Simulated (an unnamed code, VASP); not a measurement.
**Cross-check of TlBr between VASP and the unnamed code**

Wanted: the spread between two codes on one cell, functional and k mesh. The cell is taken from a series of VASP runs on this material, whose earlier steps may have relaxed, scaled or displaced it; both programs get it as it stands. Other levels of theory on this material are compared in a session of their own.

Method: plane waves, with VASP 6.6.1 beside it; band structure at LDA, spin-orbit coupling, in the unnamed code.

**1. Set-up**

Symmetry: Fm-3m, No. 225, cubic system. The conventional cell has a = 6.684 Å, b = 6.684 Å, c = 6.684 Å, α = 90.00°, β = 90.00°, γ = 90.00°. Nearest to Tl lie 6 Br at 3.34 Å. Nearest to Br lie 6 Tl at 3.34 Å. Farther neighbours and most contacts between anions are not listed.

**2. The unnamed code: band structure, LDA, spin-orbit coupling**

The unnamed code runs on its fully relativistic PAW (standard-fr) files.

Levels along a path test the potential and the projectors away from the mesh points.

File input.yaml:

```yaml
crystal:
  lattice:
    - [0.0, 3.342042, 3.342042]
    - [3.342042, 0.0, 3.342042]
    - [3.342042, 3.342042, 0.0]
  atoms:
    - { symbol: Tl, position: [0.0, 0.0, 0.0] }
    - { symbol: Br, position: [0.5, 0.5, 0.5] }
hamiltonian:
  xc: lda
  pseudopotentials: { kind: paw_fr }
magnetization:
  noncollinear: true
  spin_orbit: true
kpoints:
  mp_grid: { grid: [8, 8, 8] }
  band_path:
    path:
      - [0.0, 0.0, 0.0]
      - [0.16667, 0.0, 0.16667]
      - [0.33333, 0.0, 0.33333]
      - [0.5, 0.0, 0.5]
      - [0.5, 0.08333, 0.58333]
      - [0.5, 0.18333, 0.68333]
      - [0.5, 0.25, 0.75]
      - [0.45, 0.3, 0.75]
      - [0.40833, 0.34167, 0.75]
      - [0.35, 0.35, 0.7]
      - [0.225, 0.225, 0.45]
      - [0.075, 0.075, 0.15]
      - [0.03333, 0.03333, 0.03333]
      - [0.23333, 0.23333, 0.23333]
      - [0.4, 0.4, 0.4]
      - [0.5, 0.5, 0.5]
      - [0.51667, 0.46667, 0.51667]
      - [0.55833, 0.38333, 0.55833]
      - [0.60833, 0.28333, 0.60833]
      - [0.60833, 0.25, 0.64167]
      - [0.55833, 0.25, 0.69167]
      - [0.51667, 0.25, 0.73333]
      - [0.5, 0.3, 0.7]
      - [0.5, 0.38333, 0.61667]
      - [0.5, 0.48333, 0.51667]
      - [0.475, 0.475, 0.55]
      - [0.425, 0.425, 0.65]
      - [0.38333, 0.38333, 0.73333]
      - [0.59167, 0.18333, 0.59167]
      - [0.55, 0.1, 0.55]
      - [0.5, 0.0, 0.5]
    npoints: 1
scf:
  occupations: { method: gaussian, width: 0.02 }
  n_extra_bands: 14
output:
  forces: true
  stress: true
  eigenvalues: true
```

Run with:

```console
$ dft run input.yaml --threads 2 --pin off --max-ram 4608MiB --backend cpu --events-out ev --progress --plain --runs-dir out
```

Numbers of over 12 decimals in the logs are rounded to 6 here.

The log of the run:

```text
scf.n_extra_bands = 14 over 20 filled bands (N_el = 20.0): the run solves 34 bands
Engine: dft, aarch64-unknown-linux-gnu
Pseudopotentials: kind: paw_fr
Pseudopotential: Tl, paw_fr, valence charge 13, recommended cutoff 420 eV (normal), Tl.paw#standard-fr
Pseudopotential: Br, paw_fr, valence charge 7, recommended cutoff 420 eV (normal), Br.paw#standard-fr
Functional definition: SPW92
  exchange = slater_x
  correlation = pw_c
non-collinear run that drives no moment, with spin-orbit: no starting moment large enough to seed its density (crystal.atoms[].spin), no starting occupations that ask for one, no magnetisation constraint and no magnetic field, so the semilocal B_xc is pinned to zero
Crystal: 2 atoms, lattice volume = 74.656 Å³
Basis set: ecut = 420 eV, 1459 PW (Γ)
Bands: 34, of which v1, the nominal top of the filled ones, is band 20 counted from 1 (19 counted from 0)
Symmetry: 48 space group operations + 48 with time reversal
Magnetic group: BNS 225.117 (UNI 1619), of the structure as read, at distance tolerance 4.2e-5 Å
k-points: 29 of 512
Projection manifold: j_resolved (fully-relativistic pseudo-atomic orbitals)
Non-local potential: Tl, projectors of the file, l = 0: 2, l = 1: 4, l = 2: 4, l = 3: 2
Non-local potential: Br, projectors of the file, l = 0: 2, l = 1: 4, l = 2: 4
PAW form: soft (Blöchl's): semilocal exchange-correlation on the pseudo side does not see the compensation charge
PAW frozen core: Tl, regenerated for the run's functional, and the local potential with it (the file was generated under x = pbe(κ = 0.804, μ = 0.219515), c = pbe(β = 0.066725))
PAW frozen core: Br, regenerated for the run's functional, and the local potential with it (the file was generated under x = pbe(κ = 0.804, μ = 0.219515), c = pbe(β = 0.066725))
PAW one-centre angular grid: Tl, 590 points (default); XC on 64 Gauss nodes
PAW one-centre angular grid: Br, 110 points (default); XC on 64 Gauss nodes
Initial density: superposition of atomic densities (chi_scale 0.1, normalization cell, long waves kept (reshape's long-wave potential 0.00 eV rms))
Initial wavefunctions: pseudopotential atomic-orbital guess
Functional: x = slater, c = lda
SCF iter   1: F=—  HF=-13876.573245 eV  |F-HF|=—  |Δ(HF+E_count)|=         —  Δρ=2.71e-2  dr2=1.15e0  dr2_m=0.00e0 (ungated)  ethr=3.10e-3  |M|=0.00e0 ∫|m|=0.00e0 μB  |m|>n=0.0e0 m-floor=0.0e0 τ_xc=0.0e0  β_m=0.30  ⟨swp⟩=7.7  Hψ=2629  notcnv=0  defer=60
preconditioner: auto → none  [insulator: Δε(μ)=1.210 eV  Ē_g=15.331 eV  σ=0.020 eV  W_gap=1.00  n_scr=14 (ndim 8)  ℏωp=19.2 eV  f_vac=0.012  D(μ)=0.00/eV (n_scr^D=0)  ε∞_Penn≈2.6]
SCF iter   2: F=—  HF=-13876.186608 eV  |F-HF|=—  |Δ(HF+E_count)|=   3.87e-1  Δρ=7.93e-3  dr2=8.03e-2  dr2_m=0.00e0 (ungated)  ethr=3.10e-3  |M|=0.00e0 ∫|m|=0.00e0 μB  |m|>n=0.0e0 m-floor=0.0e0 τ_xc=0.0e0  β_m=0.34  ⟨swp⟩=3.1  Hψ=1005  notcnv=0  defer=208
SCF iter   3: F=—  HF=-13876.159372 eV  |F-HF|=—  |Δ(HF+E_count)|=   2.72e-2  Δρ=3.65e-3  dr2=9.67e-3  dr2_m=0.00e0 (ungated)  ethr=4.01e-4  |M|=0.00e0 ∫|m|=0.00e0 μB  |m|>n=0.0e0 m-floor=0.0e0 τ_xc=0.0e0  β_m=0.49  ⟨swp⟩=2.4  Hψ=835  notcnv=0  defer=208
SCF iter   4: F=—  HF=-13876.158161 eV  |F-HF|=—  |Δ(HF+E_count)|=   1.21e-3  Δρ=1.06e-3  dr2=6.22e-4  dr2_m=0.00e0 (ungated)  ethr=4.84e-5  |M|=0.00e0 ∫|m|=0.00e0 μB  |m|>n=0.0e0 m-floor=0.0e0 τ_xc=0.0e0  β_m=0.58  ⟨swp⟩=2.9  Hψ=772  notcnv=0  defer=208
SCF iter   5: F=—  HF=-13876.158282 eV  |F-HF|=—  |Δ(HF+E_count)|=   1.20e-4  Δρ=7.61e-5  dr2=3.47e-6  dr2_m=0.00e0 (ungated)  ethr=3.11e-6  |M|=0.00e0 ∫|m|=0.00e0 μB  |m|>n=0.0e0 m-floor=0.0e0 τ_xc=0.0e0  β_m=0.74  ⟨swp⟩=2.4  Hψ=706  notcnv=0  defer=208
SCF iter   6: F=—  HF=-13876.158325 eV  |F-HF|=—  |Δ(HF+E_count)|=   4.29e-5  Δρ=1.81e-5  dr2=2.58e-7  dr2_m=0.00e0 (ungated)  ethr=1.74e-8  |M|=0.00e0 ∫|m|=0.00e0 μB  |m|>n=0.0e0 m-floor=0.0e0 τ_xc=0.0e0  β_m=0.80  ⟨swp⟩=2.2  Hψ=724  notcnv=0  defer=208
SCF iter   7: F=-13876.158325 eV  HF=-13876.158325 eV  |F-HF|=6.80e-10  |Δ(HF+E_count)|=   1.03e-7  Δρ=1.16e-6  dr2=9.66e-10  dr2_m=0.00e0 (ungated)  ethr=5.00e-10  |M|=0.00e0 ∫|m|=0.00e0 μB  |m|>n=0.0e0 m-floor=0.0e0 τ_xc=0.0e0  ⟨swp⟩=11.9  Hψ=2850  notcnv=0
SCF 1 converged in 7 iterations: F = -13876.158325 eV  dr2 = 9.66e-10
  greatest PAW one-centre occupation: 0.965 electrons in one spin orbital (limit 2), on the Tl atom at site 0 (counted from 0), in its partial waves of l = 2
NSCF: frozen V_eff on 31 k-points
SCF converged after 7 iterations
Magnetization: |M| = 0.0000 μB,  M = (+0.0000, +0.0000, +0.0000) μB
Absolute magnetization: 0.0000 μB (∫|m|)
  site 0: m = (+0.0000, +0.0000, +0.0000) μB, |m| = 0.0000 μB  (R = 1.38 Å)
  site 1: m = (+0.0000, +0.0000, +0.0000) μB, |m| = 0.0000 μB  (R = 1.38 Å)
Free energy (F): -13876.158325 eV
Harris-Foulkes:  -13876.158325 eV  (|F-HF|=6.80e-10)
Internal energy: -13876.158325 eV  (E = F + TS)
E sigma→0 (E₀):  -13876.158325 eV
Fermi energy:    4.164417 eV
--- Per-component energies (eV) ---
  E_band       = -79.422746
  E_kinetic    = 464.136149
  E_local      = -1377.556900  (includes V_loc(G=0)·N_el)
  E_nonlocal   = 392.702234
  E_hartree    = 485.595757
  E_xc         = -489.169579
  E_vxc        = -246.736658  (∫ρ·V_xc dr)
  E_paw        = -12061.707965  (= ΣΔE_a)
  E_vpaw       = -283.159514  (= ΣTr[D̂ρ^β])
  E_aug_tail   = 0.000033  (compensation charges beyond the density's cutoff)
  E_ewald      = -1290.255053
  E_core_change = 0.097000  (= ΣΔE_core)
  E_smearing   = -0.000000  (= −TS)
  E_closure    = 0.000000  (closes the sum)
  Σ components = -13876.158325   (vs F -13876.158325, Δ=0.00e0)
--- Forces (eV/Å), atoms counted from 1 ---
  atom   1  Tl     0.00000000    -0.00000000     0.00000000
  atom   2  Br     0.00000000    -0.00000000    -0.00000000
  max |Σ_I F_I| component: 1.39e-29 eV/Å
--- Stress (GPa, compression-positive) ---
       -2.538101      -0.000000      -0.000000
       -0.000000      -2.538101       0.000000
        0.000000      -0.000000      -2.538101
  P = ⅓ Tr σ = -2.5381 GPa (-25.381 kbar)
--- Band table (eV; the first three rows and the last of 29) ---
  k-point 0: bands = [... 16 lower, 1.8700, 1.8700, 1.8700, 1.8700, 7.8693, 7.8693, 9.9065, 9.9065, ... 10 higher]
  k-point 1: bands = [... 16 lower, 1.8882, 1.8882, 2.0402, 2.0402, 7.3984, 7.3984, 8.9035, 8.9035, ... 10 higher]
  k-point 2: bands = [... 16 lower, 1.9351, 1.9351, 2.4955, 2.4955, 6.4001, 6.4001, 7.7934, 7.7934, ... 10 higher]
  k-point 28: bands = [... 16 lower, 0.7388, 0.7388, 2.4762, 2.4762, 6.6716, 6.6716, 8.1265, 8.1265, ... 10 higher]
```

The job ended after 19 s (2 threads of Arm Neoverse N1, shared host; peak memory 0.48 GiB; 37 s of CPU time).

**3. VASP: band structure, LDA, spin-orbit coupling**

The same cell, functional (in two slightly different forms), mesh and smearing now go to VASP, with its own data sets and cutoff.

Lines of VASP's logs that name or quote its potential files are left out.

File INCAR:

```
SYSTEM = TlBr
PREC = Accurate
ENCUT = 400
EDIFF = 1E-06
NELM = 100
ISMEAR = 0
SIGMA = 0.02
LREAL = .FALSE.
ALGO = Normal
GGA = CA
LNONCOLLINEAR = .TRUE.
MAGMOM = 0 0 0 0 0 0
NBANDS = 32
GGA_COMPAT = .FALSE.
LASPH = .TRUE.
LSORBIT = .TRUE.
LORBIT = 11
LWAVE = .FALSE.
LCHARG = .FALSE.
KPAR = 4
ISIF = 2
```

File POSCAR:

```
TlBr
1.0
    0.0000000000      3.3420420000      3.3420420000
    3.3420420000      0.0000000000      3.3420420000
    3.3420420000      3.3420420000      0.0000000000
Tl Br
1 1
Direct
    0.0000000000      0.0000000000      0.0000000000
    0.5000000000      0.5000000000      0.5000000000
```

File KPOINTS:

```
Automatic mesh
0
Gamma
8 8 8
0 0 0
```

File KPOINTS_OPT:

```
Line mode
16
Line-mode
Reciprocal
  0.00000000   0.00000000   0.00000000 GAMMA
  0.50000000   0.00000000   0.50000000 X

  0.50000000   0.00000000   0.50000000 X
  0.50000000   0.25000000   0.75000000 W

  0.50000000   0.25000000   0.75000000 W
  0.37500000   0.37500000   0.75000000 K

  0.37500000   0.37500000   0.75000000 K
  0.00000000   0.00000000   0.00000000 GAMMA

  0.00000000   0.00000000   0.00000000 GAMMA
  0.50000000   0.50000000   0.50000000 L

  0.50000000   0.50000000   0.50000000 L
  0.62500000   0.25000000   0.62500000 U

  0.62500000   0.25000000   0.62500000 U
  0.50000000   0.25000000   0.75000000 W

  0.50000000   0.25000000   0.75000000 W
  0.50000000   0.50000000   0.50000000 L

  0.50000000   0.50000000   0.50000000 L
  0.37500000   0.37500000   0.75000000 K

  0.62500000   0.25000000   0.62500000 U
  0.50000000   0.00000000   0.50000000 X
```

The projector-augmented-wave data sets are Tl_d and Br (LDA family, release 64).

Run with:

```console
$ mpirun -np 4 vasp_ncl
```

The log of the run:

```text
[banner, memory and clock lines left out]
running    4 mpi-ranks, on    1 nodes
 distrk:  each k-point on    1 cores,    4 groups
 distr:  one band on    1 cores,    1 groups

 POSCAR found type information on POSCAR TlBr
 POSCAR found :  2 types and       2 ions
 LDA part: xc-table for (Slater(with rela. corr.)+CA(PZ))
 , standard interpolation
 POSCAR, INCAR and KPOINTS ok, starting setup
 FFT: planning ... GRIDC
 FFT: planning ... GRID_SOFT
 FFT: planning ... GRID
 WAVECAR not read
 entering main loop
       N       E                     dE             d eps       ncg     rms          rms(c)
DAV:   1     0.928879449063E+02    0.92888E+02   -0.81273E+03  1936   0.869E+02
DAV:   2    -0.163439641621E+01   -0.94522E+02   -0.91253E+02  2232   0.211E+02
DAV:   3    -0.683493426265E+01   -0.52005E+01   -0.51715E+01  2240   0.420E+01
DAV:   4    -0.688256402257E+01   -0.47630E-01   -0.47623E-01  2168   0.467E+00
DAV:   5    -0.688314653320E+01   -0.58251E-03   -0.58250E-03  2248   0.527E-01    0.317E+00
DAV:   6    -0.669312172096E+01    0.19002E+00   -0.32069E-01  2024   0.287E+00    0.197E+00
DAV:   7    -0.667861090650E+01    0.14511E-01   -0.91024E-02  2152   0.130E+00    0.105E+00
DAV:   8    -0.667771856177E+01    0.89234E-03   -0.63456E-03  2184   0.439E-01    0.571E-01
DAV:   9    -0.667764604492E+01    0.72517E-04   -0.15107E-03  2120   0.273E-01    0.841E-02
DAV:  10    -0.667759268118E+01    0.53364E-04   -0.36149E-04  2088   0.109E-01    0.358E-02
DAV:  11    -0.667762199597E+01   -0.29315E-04   -0.53837E-05  2112   0.372E-02    0.725E-03
DAV:  12    -0.667762243568E+01   -0.43970E-06   -0.61840E-06  2160   0.120E-02
   1 F= -.66776224E+01 E0= -.66776224E+01  d E =-.119303E-21  mag=    -0.0000     0.0000     0.0000
 Start KPOINTS_OPT (optional k-point list driver)
k-point batch [1-29\160]
       N       E                     dE             ncg
DAV:   1    -0.751108109761E+03   -0.11182E+05     1912
DAV:   2    -0.349705974390E+04   -0.27460E+04     2272
DAV:   3    -0.363746241935E+04   -0.14040E+03     2288
DAV:   4    -0.363868961655E+04   -0.12272E+01     2200
DAV:   5    -0.363870627678E+04   -0.16660E-01     2336
DAV:   6    -0.363870670839E+04   -0.43161E-03     2240
DAV:   7    -0.363870672385E+04   -0.15467E-04     2296
DAV:   8    -0.363870672444E+04   -0.59064E-06     1696
[...]
k-point batch [146-160\160]
       N       E                     dE             ncg
DAV:   1     0.623580176756E+04   -0.82262E+04      992
DAV:   2     0.486410961363E+04   -0.13717E+04     1200
DAV:   3     0.479587946746E+04   -0.68230E+02     1192
DAV:   4     0.479535213150E+04   -0.52734E+00     1160
DAV:   5     0.479534452871E+04   -0.76028E-02     1192
DAV:   6     0.479534430542E+04   -0.22330E-03     1176
DAV:   7     0.479534429699E+04   -0.84228E-05     1184
DAV:   8     0.479534429667E+04   -0.32720E-06      880
```

[end of part 1 of 2]

[Lines on the potential files, build, host, timing and source positions are cut from VASP's logs without a mark.]

[Logs are printed without paths, hosts, clocks, repeated set-up lines and the standing remarks that a program may print on its own settings, such as how far it seeks lower states.]

[Hosts, paths, dates, database ids (printed as entryN), source tags and the programs' standing remarks are cut or masked in the printed files.]
